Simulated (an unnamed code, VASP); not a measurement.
# One calculation of SnCl2, two programs

```
Sn Cl
1.0
     7.84461    0.00000    0.00000
     0.00000    4.45934    0.00000
     0.00000    0.00000    9.26798
Sn Cl
4 8
Direct
  0.22884 0.25000 0.93296
  0.77116 0.75000 0.06704
  0.72884 0.25000 0.56704
  0.27116 0.75000 0.43296
  0.01272 0.25000 0.14966
  0.98728 0.75000 0.85034
  0.51272 0.25000 0.35034
  0.48728 0.75000 0.64966
  0.64550 0.25000 0.92139
  0.35450 0.75000 0.07861
  0.14550 0.25000 0.57861
  0.85450 0.75000 0.42139
```

Alike in both runs: functional PBEsol; k mesh 4 × 6 × 3; occupations fermi-dirac, width 0.02 eV; no spin polarisation.

The unnamed code relaxed the structure, and its values are those at the end. VASP's run is a single point on that final structure, the one shown.

|  | VASP | unnamed code |
| --- | --- | --- |
| version | VASP 6.6.1 | unnamed code |
| potentials or method | VASP PAW PBE potentials, release 64 (Sn_d, Cl) | plane-wave PAW, scalar-relativistic |
| plane-wave cutoff (eV) | 520 | 420 |
| valence electrons in the cell | 112 | 112 |

The unnamed code gave:

```
gap on the k mesh at the Fermi level (eV) : 2.86
pressure (GPa)                            : -1.2
rms of the force components (eV/Å)        : 0.007
```

Question: What did VASP give for the same quantities?

Answer: gap on the k mesh at the Fermi level (eV): 2.86; pressure (GPa): -1.2; rms of the force components (eV/Å): 0.006.

VASP's potentials were made for PBE, not for PBEsol. The unnamed code's warnings: stress scf threshold loose.

Run times:

|  | unnamed code | VASP |
| --- | --- | --- |
| wall time | 90 s | not given |
| run on | 2 threads | 1 core |
| processor | Arm Neoverse N1 | Intel Xeon 6975P-C (Granite Rapids) |
| launch command | `dft run input.yaml --threads 2 --pin off --max-ram 5120MiB --backend cpu --events-out ev --progress --plain --runs-dir out` | `mpirun -np 1 vasp_std > vasp.out` |

Each time is that of a single run on a shared host, so it is rough. The unnamed code's time covers its whole relaxation, of 3 steps. The unnamed code was a development build. These times show the scale of the cost.
